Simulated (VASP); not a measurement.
# Zr2Ir (I4/mcm) in VASP: notebook

Zr2Ir is run at these levels: PBEsol; tasks: single point.

All numbers are computed with VASP 6.6.1; they aren't measurements. Logs are shortened: lines on timing, memory, paths and dates and some standing lists are left out, and cuts for length are marked.

## Step 1: The cell of the first run

It takes space group I4/mcm (No. 140, tetragonal). The conventional cell has a = 6.230 Å, b = 6.230 Å, c = 5.348 Å, α = 90.00°, β = 90.00°, γ = 90.00°. Within 3.6 Å of Zr (site symmetry m2m) lie 4 Ir at 2.70 Å and 11 Zr at 2.82 to 3.33 Å. Ir (site symmetry 422) has 2 Ir at 2.67 Å and 8 Zr at 2.70 Å within 3.5 Å.

## Step 2: Single point, PBEsol (17.30 Å³/atom)

File INCAR:

```
  ALGO = Fast
  EDIFF = 1E-6
  ENCUT = 520
  GGA = PS
  ISIF = 2
  ISMEAR = 0
  LASPH = T
  LCHARG = F
  LREAL = F
  LWAVE = F
  NBANDS = 42
  NELM = 80
  PREC = Accurate
  SIGMA = 0.1
```

File KPOINTS:

```
k-points
0
Gamma
  8 8 8
```

File POSCAR:

```
Zr2Ir
1.0
   -3.1148958065      3.1148958065      2.6738649997
    3.1148958065     -3.1148958065      2.6738649997
    3.1148958065      3.1148958065     -2.6738649997
Zr Ir
4 2
Direct
    0.6598405788      0.1598405788      0.8196811576
    0.3401594212      0.8401594212      0.1803188424
    0.8401594212      0.6598405788      0.5000000000
    0.1598405788      0.3401594212      0.5000000000
    0.7500000000      0.7500000000      0.0000000000
    0.2500000000      0.2500000000      0.0000000000
```

Potentials or basis: VASP PAW PBE potentials, release 64 (Zr_sv, Ir).

Started as:

```
cat potpaw_PBE.64/Zr_sv/POTCAR potpaw_PBE.64/Ir/POTCAR > POTCAR
mpirun -np 1 vasp_std > vasp.out
```

OUTCAR:

```text
EDIFF = 1E-6
   ENCUT = 520
   GGA = PS
   ISIF = 2
   ISMEAR = 0
   LASPH = T
   LREAL = F
   NELM = 80
   PREC = Accurate

 ion  position               nearest neighbor table
   1  0.660  0.160  0.820-   6 2.70   5 2.70   5 2.70   6 2.70   2 2.82   2 3.11   2 3.11   3 3.31
                             4 3.31   3 3.31   4 3.31   4 3.33   3 3.33   3 3.33   4 3.33
   2  0.340  0.840  0.180-   5 2.70   6 2.70   6 2.70   5 2.70   1 2.82   1 3.11   1 3.11   4 3.31
                             4 3.31   3 3.31   3 3.31   3 3.33   4 3.33   4 3.33   3 3.33
   3  0.840  0.660  0.500-   6 2.70   5 2.70   5 2.70   6 2.70   4 2.82   4 3.11   4 3.11   1 3.31
                             2 3.31   1 3.31   2 3.31   1 3.33   1 3.33   2 3.33   2 3.33
   4  0.160  0.340  0.500-   5 2.70   6 2.70   6 2.70   5 2.70   3 2.82   3 3.11   3 3.11   2 3.31
                             1 3.31   2 3.31   1 3.31   2 3.33   1 3.33   1 3.33   2 3.33
   5  0.750  0.750  0.000-   6 2.67   6 2.67   1 2.70   2 2.70   3 2.70   2 2.70   3 2.70   1 2.70
                             4 2.70   4 2.70
   6  0.250  0.250  0.000-   5 2.67   5 2.67   1 2.70   2 2.70   4 2.70   3 2.70   4 2.70   3 2.70
                             1 2.70   2 2.70

  LATTYP: Found a body centered tetragonal cell.
 ALAT       =     6.2297916130
 C/A-ratio  =     0.8584123405

  Lattice vectors:

 A1 = (  -3.1148958065,   3.1148958065,   2.6738649997)
 A2 = (   3.1148958065,  -3.1148958065,   2.6738649997)
 A3 = (   3.1148958065,   3.1148958065,  -2.6738649997)

Analysis of symmetry for initial positions (statically):
=====================================================================
 Subroutine PRICEL returns:
 Original cell was already a primitive cell.

 Routine SETGRP: Setting up the symmetry group for a
 body centered tetragonal supercell.

 Subroutine GETGRP returns: Found 16 space group operations
 (whereof  8 operations were pure point group operations)
 out of a pool of 16 trial point group operations.

The static configuration has the point symmetry C_4h.
 The point group associated with its full space group is D_4h.

Analysis of symmetry for dynamics (positions and initial velocities):
=====================================================================
 Subroutine PRICEL returns:
 Original cell was already a primitive cell.

 Routine SETGRP: Setting up the symmetry group for a
 body centered tetragonal supercell.

 Subroutine GETGRP returns: Found 16 space group operations
 (whereof  8 operations were pure point group operations)
 out of a pool of 16 trial point group operations.

The dynamic configuration has the point symmetry C_4h.
 The point group associated with its full space group is D_4h.

[... 113 lines left out ...]
   ISYM   =      2    0-nonsym 1-usesym 2-fastsym
   POTIM  = 0.5000    time-step for ionic-motion
   TEBEG  =    0.0;   TEEND  =   0.0 temperature during run
   PSTRESS=    0.0 pullay stress
   NELECT =      66.0000    total number of electrons
   NUPDOWN=      -1.0000    fix difference up-down
   EMIN   =  10.00;   EMAX   =-10.00  energy-range for DOS
   EFERMI =   0.00;   METHOD = LEGACY
   ISMEAR =     0;   SIGMA  =   0.10  broadening in eV -4-tet -1-fermi 0-gaus
   EFERMI_NEDOS =   21; number of points for ismear=-14 and -15
   IALGO  =     68    algorithm
   IMIX   =      4    mixing-type and parameters
     AMIX     =   0.40;   BMIX     =  1.00
     AMIX_MAG =   1.60;   BMIX_MAG =  1.00
  volume/ion in A,a.u.               =      17.30       116.72
  Fermi-wavevector in a.u.,A,eV,Ry     =   1.407864  2.660477 26.967842  1.982080
  Thomas-Fermi vector in A             =   2.530080
   LORBIT       =      0    0 simple, 1 ext, 2 COOP (PROOUT), +10 PAW based schemes
   GGA     = PS    functional components
   LHFCALC =     F    Hartree Fock is set to
   AEXX    =    0.0000 exact exchange contribution
   IVDW    =     0    specifies the selected vdW correction
   LEPSILON=     F    determine dielectric tensor
   LRPA    =     F    only Hartree local field effects (RPA)
 non-spin polarized calculation
 RMM-DIIS sequential band-by-band and
 Gauss-broadening in eV      SIGMA  =   0.10
  energy-cutoff  :      520.00
  volume of cell :      103.77
 maximum number of plane-waves:      2824
 NGX is ok and might be reduce to    40
   NGX = 19   NGY = 19   NGZ = 19

 number of electron      66.0000003 magnetization

 Free energy of the ion-electron system (eV)
  ---------------------------------------------------
  ext. energy  EPLUGINS =         0.00000000
  ---------------------------------------------------
  free energy    TOTEN  =       -59.07092586 eV

  energy without entropy =      -59.03354504  energy(sigma->0) =      -59.05223545

 E-fermi :  10.8332     XC(G=0): -12.6753

 val. band max:       10.8291604810   @ k =  -0.2500   0.5000   0.2500
 cond. band min:      10.8337469454   @ k =  -0.2500   0.2500   0.0000
 fundamental gap:      0.0045864644
 Fermi energy:        10.8331622485

 k-point     1 :       0.0000    0.0000    0.0000
  band No.  band energies     occupation
      1     -37.3502      2.00000
      2     -37.2189      2.00000
      3     -37.1112      2.00000
      4     -37.1112      2.00000
      5     -15.9541      2.00000
      6     -15.7615      2.00000
[... 1069 lines left out ...]
     41      14.6196      0.00000
     42      14.6255      0.00000

 [... further k-points ...]

------------------------ aborting loop because EDIFF is reached ----------------------------------------

  FORCE on cell =-STRESS in cart. coord.  units (eV):
  Direction    XX          YY          ZZ          XY          YZ          ZX
  --------------------------------------------------------------------------------------
  -------------------------------------------------------------------------------------
  Total       15.5892708     15.5892708     15.7452021      0.0000000      0.0000000     -0.0000000
  in kB      240.6854673    240.6854673    243.0929177      0.0000000      0.0000000     -0.0000000
  external PRESSURE =     241.4879508 kB  Pullay stress =       0.0000000 kB

 VOLUME and BASIS-vectors are now :
 -----------------------------------------------------------------------------
  energy-cutoff  :      520.00
  volume of cell :      103.77
      direct lattice vectors                 reciprocal lattice vectors
    -3.114895806  3.114895806  2.673865000     0.000000000  0.160519013  0.186995230
     3.114895806 -3.114895806  2.673865000     0.160519013  0.000000000  0.186995230
     3.114895806  3.114895806 -2.673865000     0.160519013  0.160519013  0.000000000

 POSITION                                       TOTAL-FORCE (eV/Angst)
 -----------------------------------------------------------------------------------
      0.99577      4.11067      0.00000        -0.006894     -0.006894      0.000000
      2.11912     -0.99577      2.67386         0.006894      0.006894     -0.000000
      0.99577      2.11912      2.67386        -0.006894      0.006894     -0.000000
      2.11912      0.99577      0.00000         0.006894     -0.006894     -0.000000
      0.00000      0.00000      4.01080        -0.000000      0.000000      0.000000
      0.00000      0.00000      1.33693        -0.000000      0.000000      0.000000
 -----------------------------------------------------------------------------------
    total drift:                                0.000000      0.000000     -0.000000

  FREE ENERGIE OF THE ION-ELECTRON SYSTEM (eV)
  ---------------------------------------------------
  free  energy   TOTEN  =       -59.0709258621 eV

  energy  without entropy=      -59.0335450357  energy(sigma->0) =      -59.05223545
```

stdout:

```text
POSCAR found type information on POSCAR ZrIr
 POSCAR found :  2 types and       6 ions
 scaLAPACK will be used
 -----------------------------------------------------------------------------
|                                                                             |
|                                                                             |
[... 21 lines left out ...]
WARNING in EDDRMM: call to ZHEGV failed, returncode =   6  3     35
WARNING in EDDRMM: call to ZHEGV failed, returncode =   6  3     33
WARNING in EDDRMM: call to ZHEGV failed, returncode =   8  4     41
WARNING in EDDRMM: call to ZHEGV failed, returncode =   6  3     37
WARNING in EDDRMM: call to ZHEGV failed, returncode =   8  4     38
WARNING in EDDRMM: call to ZHEGV failed, returncode =   6  3     39
WARNING in EDDRMM: call to ZHEGV failed, returncode =   6  3     17
WARNING in EDDRMM: call to ZHEGV failed, returncode =   6  3     19
```

Wall time 6.7 min (1 thread of AMD EPYC 9R45 (Zen 5), shared host); peak memory 0.35 GiB.

What came out:

| Quantity | Value |
| --- | --- |
| Free energy | -59.0709 eV |
| Pressure | 24.1 GPa |
| Largest force | 0.010 eV/Å |
| Band gap on the k mesh | zero (bands 33 and 34 overlap by 1.07 eV) |

Forces in eV/Å, atoms in the order of the input:
```
Zr  -0.007 -0.007  0.000
Zr   0.007  0.007  0.000
Zr  -0.007  0.007  0.000
Zr   0.007 -0.007  0.000
Ir   0.000  0.000  0.000
Ir   0.000  0.000  0.000
```

Caveat: the cell stands under pressure; the PAW data sets were made with another functional, which shifts forces and pressure a little; spin-orbit coupling is left out, which moves the levels of the heavy elements.

## Step 3: Single point, PBEsol (17.89 Å³/atom)

This run uses another cell than the first one, of 17.89 Å³/atom.

File INCAR:

```
  PREC = Accurate
  ENCUT = 520
  EDIFF = 1E-7
  ISMEAR = 0
  SIGMA = 0.1
  LREAL = False
  LASPH = True
  NELM = 80
  ALGO = Fast
  ISIF = 2
  LWAVE = False
  LCHARG = False
  GGA = PS
  NBANDS = 42
```

File KPOINTS:

```
regular mesh
0
Gamma
  8 8 8
```

File POSCAR:

```
Zr2Ir
1.0
   -3.1464206724      3.1464206724      2.7098900552
    3.1464206724     -3.1464206724      2.7098900552
    3.1464206724      3.1464206724     -2.7098900552
Zr Ir
4 2
Direct
    0.6617368452      0.1617368452      0.8234736903
    0.3382631548      0.8382631548      0.1765263097
    0.8382631548      0.6617368452      0.5000000000
    0.1617368452      0.3382631548      0.5000000000
    0.7500000000      0.7500000000      0.0000000000
    0.2500000000      0.2500000000      0.0000000000
```

Potentials or basis: VASP PAW PBE potentials, release 64 (Zr_sv, Ir).

Started as:

```
cat potpaw_PBE.64/Zr_sv/POTCAR potpaw_PBE.64/Ir/POTCAR > POTCAR
mpirun -np 1 vasp_std > vasp.out
```

It took 11 min on 1 thread of AMD EPYC 9R45 (Zen 5), shared host; peak memory 0.35 GiB.

The run converged. Its results:

```yaml
Free_energy: -59.5204 eV
Pressure: 16.6 GPa
Largest_force: 0.004 eV/Å
Band_gap_on_the_k_mesh: zero (bands 33 and 34 overlap by 1.00 eV)
```

Forces on the atoms (eV/Å):
```
Zr   0.003  0.003  0.000
Zr  -0.003 -0.003  0.000
Zr   0.003 -0.003  0.000
Zr  -0.003  0.003  0.000
Ir   0.000  0.000  0.000
Ir   0.000  0.000  0.000
```

Stress tensor (GPa, compression positive):
```
16.51  0.00  0.00
 0.00 16.51  0.00
 0.00  0.00 16.67
```

Levels at points of the mesh, in eV from the Fermi level:
```tsv
k point	band 30	band 31	band 32	band 33	band 34	band 35	band 36	band 37
(0.00, 0.00, 0.00)	-0.91	-0.55	0.39	0.39	0.40	0.51	0.51	0.98
(0.50, 0.00, 0.00)	-1.59	-0.28	-0.28	-0.17	-0.17	0.94	0.94	1.51
(0.50, 0.50, 0.00)	-0.64	-0.56	-0.48	0.16	0.32	0.37	0.80	0.90
(0.50, 0.50, 0.50)	-1.79	-0.56	-0.05	-0.04	0.04	0.04	1.87	1.87
```

Caveat: the cell stands under pressure; the PAW data sets were made with another functional, which shifts forces and pressure a little; spin-orbit coupling is left out, which moves the levels of the heavy elements.

## Step 4: Single point, PBEsol (18.47 Å³/atom)

This run uses another cell than the first one, of 18.47 Å³/atom.

File INCAR:

```
SYSTEM = Zr2Ir
PREC = Accurate ; ENCUT = 520
EDIFF = 1E-6 ; ISMEAR = 0
SIGMA = 0.1 ; LREAL = .FALSE.
LASPH = .TRUE. ; NELM = 80
ALGO = Fast ; ISIF = 2
LWAVE = .FALSE. ; LCHARG = .FALSE.
GGA = PS ; NBANDS = 42
```

File KPOINTS:

```
regular mesh
0
G
  8 8 8
  0 0 0
```

File POSCAR:

```
Zr2Ir
1.0
   -3.1754326504      3.1754326504      2.7483111137
    3.1754326504     -3.1754326504      2.7483111137
    3.1754326504      3.1754326504     -2.7483111137
Zr Ir
4 2
Direct
    0.6641070920      0.1641070920      0.8282141839
    0.3358929080      0.8358929080      0.1717858161
    0.8358929080      0.6641070920      0.5000000000
    0.1641070920      0.3358929080      0.5000000000
    0.7500000000      0.7500000000      0.0000000000
    0.2500000000      0.2500000000      0.0000000000
```

Started as:

```
cat potpaw_PBE.64/Zr_sv/POTCAR potpaw_PBE.64/Ir/POTCAR > POTCAR
mpirun -np 1 vasp_std > vasp.out
```

It took 7.8 min on 1 thread of AMD EPYC 9R45 (Zen 5), shared host; peak memory 0.36 GiB.

The run converged. Its results:

```yaml
Free_energy: -59.8164 eV
Pressure: 10.2 GPa
Band_gap_on_the_k_mesh: zero (bands 33 and 34 overlap by 0.96 eV)
```

Forces on the atoms (eV/Å):
```
Zr   0.002  0.002  0.000
Zr  -0.002 -0.002  0.000
Zr   0.002 -0.002  0.000
Zr  -0.002  0.002  0.000
Ir   0.000  0.000  0.000
Ir   0.000  0.000  0.000
```

Stress tensor (GPa, compression positive):
```
10.16  0.00  0.00
 0.00 10.16  0.00
 0.00  0.00 10.31
```

Levels at points of the mesh, in eV from the Fermi level:
```tsv
k point	band 31	band 32	band 33	band 34	band 35	band 36
(0.00, 0.00, 0.00)	-0.45	0.41	0.41	0.44	0.49	0.49
(0.50, 0.00, 0.00)	-0.25	-0.25	-0.17	-0.17	0.84	0.84
(0.50, 0.50, 0.00)	-0.55	-0.46	0.24	0.27	0.34	0.71
(0.50, 0.50, 0.50)	-0.45	-0.13	-0.10	-0.03	-0.03	1.76
```

Caveat: the cell stands under pressure; the PAW data sets were made with another functional, which shifts forces and pressure a little; spin-orbit coupling is left out, which moves the levels of the heavy elements.

## Step 5: Overview

| cell | further INCAR settings | gap on the mesh (eV) | pressure (GPa) |
| --- | --- | --- | --- |
| a = 5.153 Å, angles 105.6, 105.6, 117.5°, 6 atoms, atomic positions A | ALGO = Fast; EDIFF = 1e-06; NBANDS = 42 | none | 24.1 |
| a = 5.210 Å, angles 105.7, 105.7, 117.3°, 6 atoms, atomic positions B | ALGO = Fast; EDIFF = 1e-07; NBANDS = 42 | none | 16.6 |
| a = 5.265 Å, angles 105.8, 105.8, 117.1°, 6 atoms, atomic positions C | ALGO = Fast; EDIFF = 1e-06; NBANDS = 42 | none | 10.2 |

Alike in all rows: task single point; level PBEsol; potentials or basis VASP PAW PBE potentials, release 64 (Zr_sv, Ir); no spin polarisation; k mesh 8 × 8 × 8; cutoff (eV) 520; smearing gaussian 0.1 eV.

Caveats: the cell stands under pressure; the PAW data sets were made with another functional, which shifts forces and pressure a little; spin-orbit coupling is left out, which moves the levels of the heavy elements.

Total energies depend on the potentials used, so only differences within one code and one set of settings carry meaning.
